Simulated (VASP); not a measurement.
# Vibrations of MoSe2: a test of the settings, part 2 of 2

Aim: test the modes of MoSe2 against the numerical settings. The starting structure is a cell with measured lattice constants from the literature and the atomic positions of a computed structure of the Materials Project.

VASP 6.6.1.

Results so far: reference B1g (2) 356.6 cm⁻¹.

### Step 3. Modes with a 4×4×1 mesh

Level of this step: LDA; plane waves and PAW (Mo_sv, Se) (VASP).

Against step 2 the input has a 4×4×1 mesh (also changed: KPAR).

File INCAR:

```
SYSTEM = MoSe2
PREC = Accurate
ENCUT = 450
EDIFF = 1E-08
NELM = 100
ISMEAR = 0
SIGMA = 0.03
LREAL = .FALSE.
ALGO = Normal
GGA = CA
NBANDS = 32
LASPH = .TRUE.
LORBIT = 11
LWAVE = .FALSE.
LCHARG = .FALSE.
KPAR = 2
IBRION = 6
NFREE = 2
POTIM = 0.015
NSW = 1
ISIF = 2
```

File POSCAR:

```
MoSe2
1.0
    3.2514595551      0.0000000000      0.0000000000
   -1.6257297776      2.8158465741      0.0000000000
    0.0000000000      0.0000000000     12.7404336509
Mo Se
2 4
Direct
    0.3333333333      0.6666666667      0.2500000000
    0.6666666667      0.3333333333      0.7500000000
    0.6666666667      0.3333333333      0.1196686520
    0.3333333333      0.6666666667      0.6196686520
    0.6666666667      0.3333333333      0.3803313480
    0.3333333333      0.6666666667      0.8803313480
```

File KPOINTS:

```
Automatic mesh
0
Gamma
4 4 1
0 0 0
```

PAW data sets: Mo_sv and Se (LDA family, release 64).

Started as:

```console
$ mpirun -np 8 vasp_std
```

What it wrote:

```text
[banner, memory and clock lines left out]
running    8 mpi-ranks, on    1 nodes
[...]
[... a notice as in an earlier step ...]

 LDA part: xc-table for (Slater(with rela. corr.)+CA(PZ))
 , standard interpolation
 POSCAR, INCAR and KPOINTS ok, starting setup
[...]
entering main loop
       N       E                     dE             d eps       ncg     rms          rms(c)
DAV:   1     0.435988343823E+03    0.43599E+03   -0.27056E+04   288   0.137E+03
DAV:   2    -0.229522326009E+02   -0.45894E+03   -0.44837E+03   320   0.380E+02
DAV:   3    -0.468623221960E+02   -0.23910E+02   -0.22625E+02   320   0.747E+01
DAV:   4    -0.473263775705E+02   -0.46406E+00   -0.46109E+00   304   0.101E+01
[...]
DAV:  15    -0.453398940890E+02   -0.19372E-08   -0.46350E-07   336   0.342E-03    0.245E-03
DAV:  16    -0.453398940750E+02    0.14013E-07   -0.11181E-07   336   0.204E-03    0.307E-04
DAV:  17    -0.453398940754E+02   -0.35925E-09   -0.24289E-09   208   0.306E-04
   1 F= -.45339894E+02 E0= -.45339894E+02  d E =-.147696E-11
[... from here on, the cycles between the ionic steps are left out ...]
   2 F= -.45337805E+02 E0= -.45337805E+02  d E =-.379387E-12
   3 F= -.45337805E+02 E0= -.45337805E+02  d E =-.379503E-12
   4 F= -.45336780E+02 E0= -.45336780E+02  d E =-.303245E-11
   5 F= -.45336780E+02 E0= -.45336780E+02  d E =-.303406E-11
   6 F= -.45338902E+02 E0= -.45338902E+02  d E =-.776222E-12
   7 F= -.45338902E+02 E0= -.45338902E+02  d E =-.776092E-12
   8 F= -.45339195E+02 E0= -.45339195E+02  d E =-.840391E-13
   9 F= -.45337014E+02 E0= -.45337014E+02  d E =-.149182E-55
 Finite differences progress:
  Degree of freedom:   4/  4
  Displacement:        2/  2
  Total:               8/  8
```

The job ended after 27 s (8 MPI ranks of AMD EPYC 7R43, shared host; peak memory 1 GiB; 3.5 min of CPU time).

Parts of OUTCAR (step 3):

```text
  Total       -0.4349548     -0.4349548     -0.1660364      0.0000000      0.0000000      0.0000000
  in kB       -5.9742465     -5.9742465     -2.2805642      0.0000000      0.0000000      0.0000000
  external PRESSURE =      -4.7430190 kB  Pullay stress =       0.0000000 kB

 POSITION                                       TOTAL-FORCE (eV/Angst)
 -----------------------------------------------------------------------------------
     -0.00000      1.87723      3.18511         0.000000      0.000000     -0.200812
      1.62573      0.93862      9.55533        -0.000000      0.000000     -0.000358
      1.62573      0.93862      1.50963        -0.000000     -0.000000      0.308324
     -0.00000      1.87723      7.89485         0.000000     -0.000000      0.074791
      1.62573      0.93862      4.84559         0.000000     -0.000000     -0.102362
     -0.00000      1.87723     11.21580         0.000000      0.000000     -0.079582
 -----------------------------------------------------------------------------------
    total drift:                                0.000000      0.000000      0.000209

  FREE ENERGIE OF THE ION-ELECTRON SYSTEM (eV)
  ---------------------------------------------------
  free  energy   TOTEN  =       -45.3370143919 eV

  energy  without entropy=      -45.3370143919  energy(sigma->0) =      -45.33701439

[... 1 part as in an earlier step ...]

[... 2 further parts left out ...]
[key lines of the parts left out:]
E-fermi :   7.2264
```

The last energy, forces and stress in OUTCAR belong to the last displaced cell, not to that of POSCAR.

With a 4×4×1 mesh the compared modes are at the top B1g (2) 355.6, A2u 353.2 cm⁻¹, at the bottom B1g (1) 46.7, E2g 27.4 cm⁻¹, with 4 more of the listed ones between; the largest shift among the levels compared is +3.9 cm⁻¹, in A1g, from the reference.

### Step 4. Modes with a cutoff of 240 eV

Against step 2 the input has ENCUT = 240.

INCAR, as its differences from that of step 3:

```diff
@@ -2,3 +2,3 @@
 PREC = Accurate
-ENCUT = 450
+ENCUT = 240
 EDIFF = 1E-08
@@ -15,3 +15,3 @@
 LCHARG = .FALSE.
-KPAR = 2
+KPAR = 8
 IBRION = 6
```

POSCAR is that of step 3.

File KPOINTS:

```
Automatic mesh
0
Gamma
9 9 2
0 0 0
```

Started as:

```console
$ mpirun -np 8 vasp_std
```

What it wrote:

```text
[banner, memory and clock lines left out]
running    8 mpi-ranks, on    1 nodes
[...]
[... a notice as in an earlier step ...]

 LDA part: xc-table for (Slater(with rela. corr.)+CA(PZ))
 , standard interpolation
 POSCAR, INCAR and KPOINTS ok, starting setup
[...]
entering main loop
       N       E                     dE             d eps       ncg     rms          rms(c)
DAV:   1     0.264281415190E+03    0.26428E+03   -0.20124E+04  1920   0.843E+02
DAV:   2    -0.329685599205E+02   -0.29725E+03   -0.28912E+03  1928   0.281E+02
DAV:   3    -0.470104748787E+02   -0.14042E+02   -0.13947E+02  1928   0.540E+01
DAV:   4    -0.472332818423E+02   -0.22281E+00   -0.22239E+00  1824   0.650E+00
[...]
DAV:  15    -0.452213705506E+02   -0.48132E-07   -0.24107E-07  1904   0.186E-03    0.162E-03
DAV:  16    -0.452213705212E+02    0.29449E-07   -0.11389E-07  1856   0.187E-03    0.251E-04
DAV:  17    -0.452213705223E+02   -0.10687E-08   -0.37085E-09  1144   0.351E-04
   1 F= -.45221371E+02 E0= -.45221371E+02  d E =-.621550E-12
[... from here on, the cycles between the ionic steps are left out ...]
   2 F= -.45219313E+02 E0= -.45219313E+02  d E =-.151883E-12
   3 F= -.45219314E+02 E0= -.45219314E+02  d E =-.151976E-12
   4 F= -.45218266E+02 E0= -.45218266E+02  d E =-.122817E-11
   5 F= -.45218266E+02 E0= -.45218266E+02  d E =-.122835E-11
   6 F= -.45220382E+02 E0= -.45220382E+02  d E =-.317756E-12
   7 F= -.45220381E+02 E0= -.45220381E+02  d E =-.317628E-12
   8 F= -.45219414E+02 E0= -.45219414E+02  d E =-.413560E-13
   9 F= -.45219795E+02 E0= -.45219795E+02  d E =-.114399E-10
 Finite differences progress:
  Degree of freedom:   4/  4
  Displacement:        2/  2
  Total:               8/  8
```

It took 48 s on 8 MPI ranks; peak memory 2.2 GiB; 6.2 min of CPU time.

Parts of OUTCAR (step 4):

```text
  Total       -1.9629870     -1.9629870     -2.2184446      0.0000000      0.0000000      0.0000000
  in kB      -26.9622701    -26.9622701    -30.4710643      0.0000000      0.0000000      0.0000000
  external PRESSURE =     -28.1318681 kB  Pullay stress =       0.0000000 kB

 POSITION                                       TOTAL-FORCE (eV/Angst)
 -----------------------------------------------------------------------------------
     -0.00000      1.87723      3.18511        -0.000000      0.000000     -0.201269
      1.62573      0.93862      9.55533         0.000000     -0.000000      0.000403
      1.62573      0.93862      1.50963        -0.000000      0.000000      0.219911
     -0.00000      1.87723      7.89485         0.000000      0.000000     -0.012134
      1.62573      0.93862      4.84559         0.000000     -0.000000     -0.013715
     -0.00000      1.87723     11.21580         0.000000     -0.000000      0.006804
 -----------------------------------------------------------------------------------
    total drift:                                0.000000     -0.000000      0.000029

  FREE ENERGIE OF THE ION-ELECTRON SYSTEM (eV)
  ---------------------------------------------------
  free  energy   TOTEN  =       -45.2197950691 eV

  energy  without entropy=      -45.2197950691  energy(sigma->0) =      -45.21979507

[... 1 part as in an earlier step ...]

[... 2 further parts left out ...]
[key lines of the parts left out:]
E-fermi :   7.0119
```

With a cutoff of 240 eV the compared modes are at the top B1g (2) 356.1, A2u 352.5 cm⁻¹, at the bottom B1g (1) 44.4, E2g 28.2 cm⁻¹, with 4 more of the listed ones between; the largest shift among the levels compared is -1.3 cm⁻¹, in B1g (1), from the reference.

### Step 5. All runs side by side

| run | B1g (2) | A2u | A1g | B2u | E1g | E2u | B1g (1) | E2g | core minutes |
| --- | --- | --- | --- | --- | --- | --- | --- | --- | --- |
| reference | 356.6 | 353.0 | 246.4 | 243.2 | 170.7 | 169.0 | 45.7 | 28.8 | 19.9 |
| a 4×4×1 mesh | 355.6 | 353.2 | 250.3 | 244.8 | 169.7 | 169.4 | 46.7 | 27.4 | 3.6 |
| a cutoff of 240 eV | 356.1 | 352.5 | 246.3 | 243.0 | 170.7 | 168.9 | 44.4 | 28.2 | 6.4 |

Modes are in cm⁻¹, degenerate ones as one, matched between runs by symmetry and order. A number in brackets counts the listed modes of one symmetry from the lowest. The symmetry labels come from an automatic analysis and can be wrong where levels nearly coincide. Levels within 1 cm⁻¹ of another in the first run are left out, since their labels are uncertain. Core minutes are wall time times ranks of the run shown, on a shared host.

### Step 6. Outcome

```
B1g (2), reference          : 356.6 cm⁻¹
E2g, reference              : 28.8 cm⁻¹
B1g (2), a 4×4×1 mesh       : 355.6 cm⁻¹
E2g, a 4×4×1 mesh           : 27.4 cm⁻¹
B1g (2), a cutoff of 240 eV : 356.1 cm⁻¹
E2g, a cutoff of 240 eV     : 28.2 cm⁻¹
```

What this shows: The largest change comes with a 4×4×1 mesh: +3.9 cm⁻¹ in A1g. No finer setting was run, so this doesn't show that the reference is converged. The frequencies are harmonic, and the splitting of polar modes by their long-range field is left out. Further runs on this material are not shown.

[Lines on the potential files, build, host, timing and source positions are cut from VASP's logs without a mark.]

[Logs are printed without paths, hosts, clocks, repeated set-up lines and the standing remarks that a program may print on its own settings, such as how far it seeks lower states.]

[Hosts, paths, dates, database ids (printed as entryN), source tags and the programs' standing remarks are cut or masked in the printed files.]
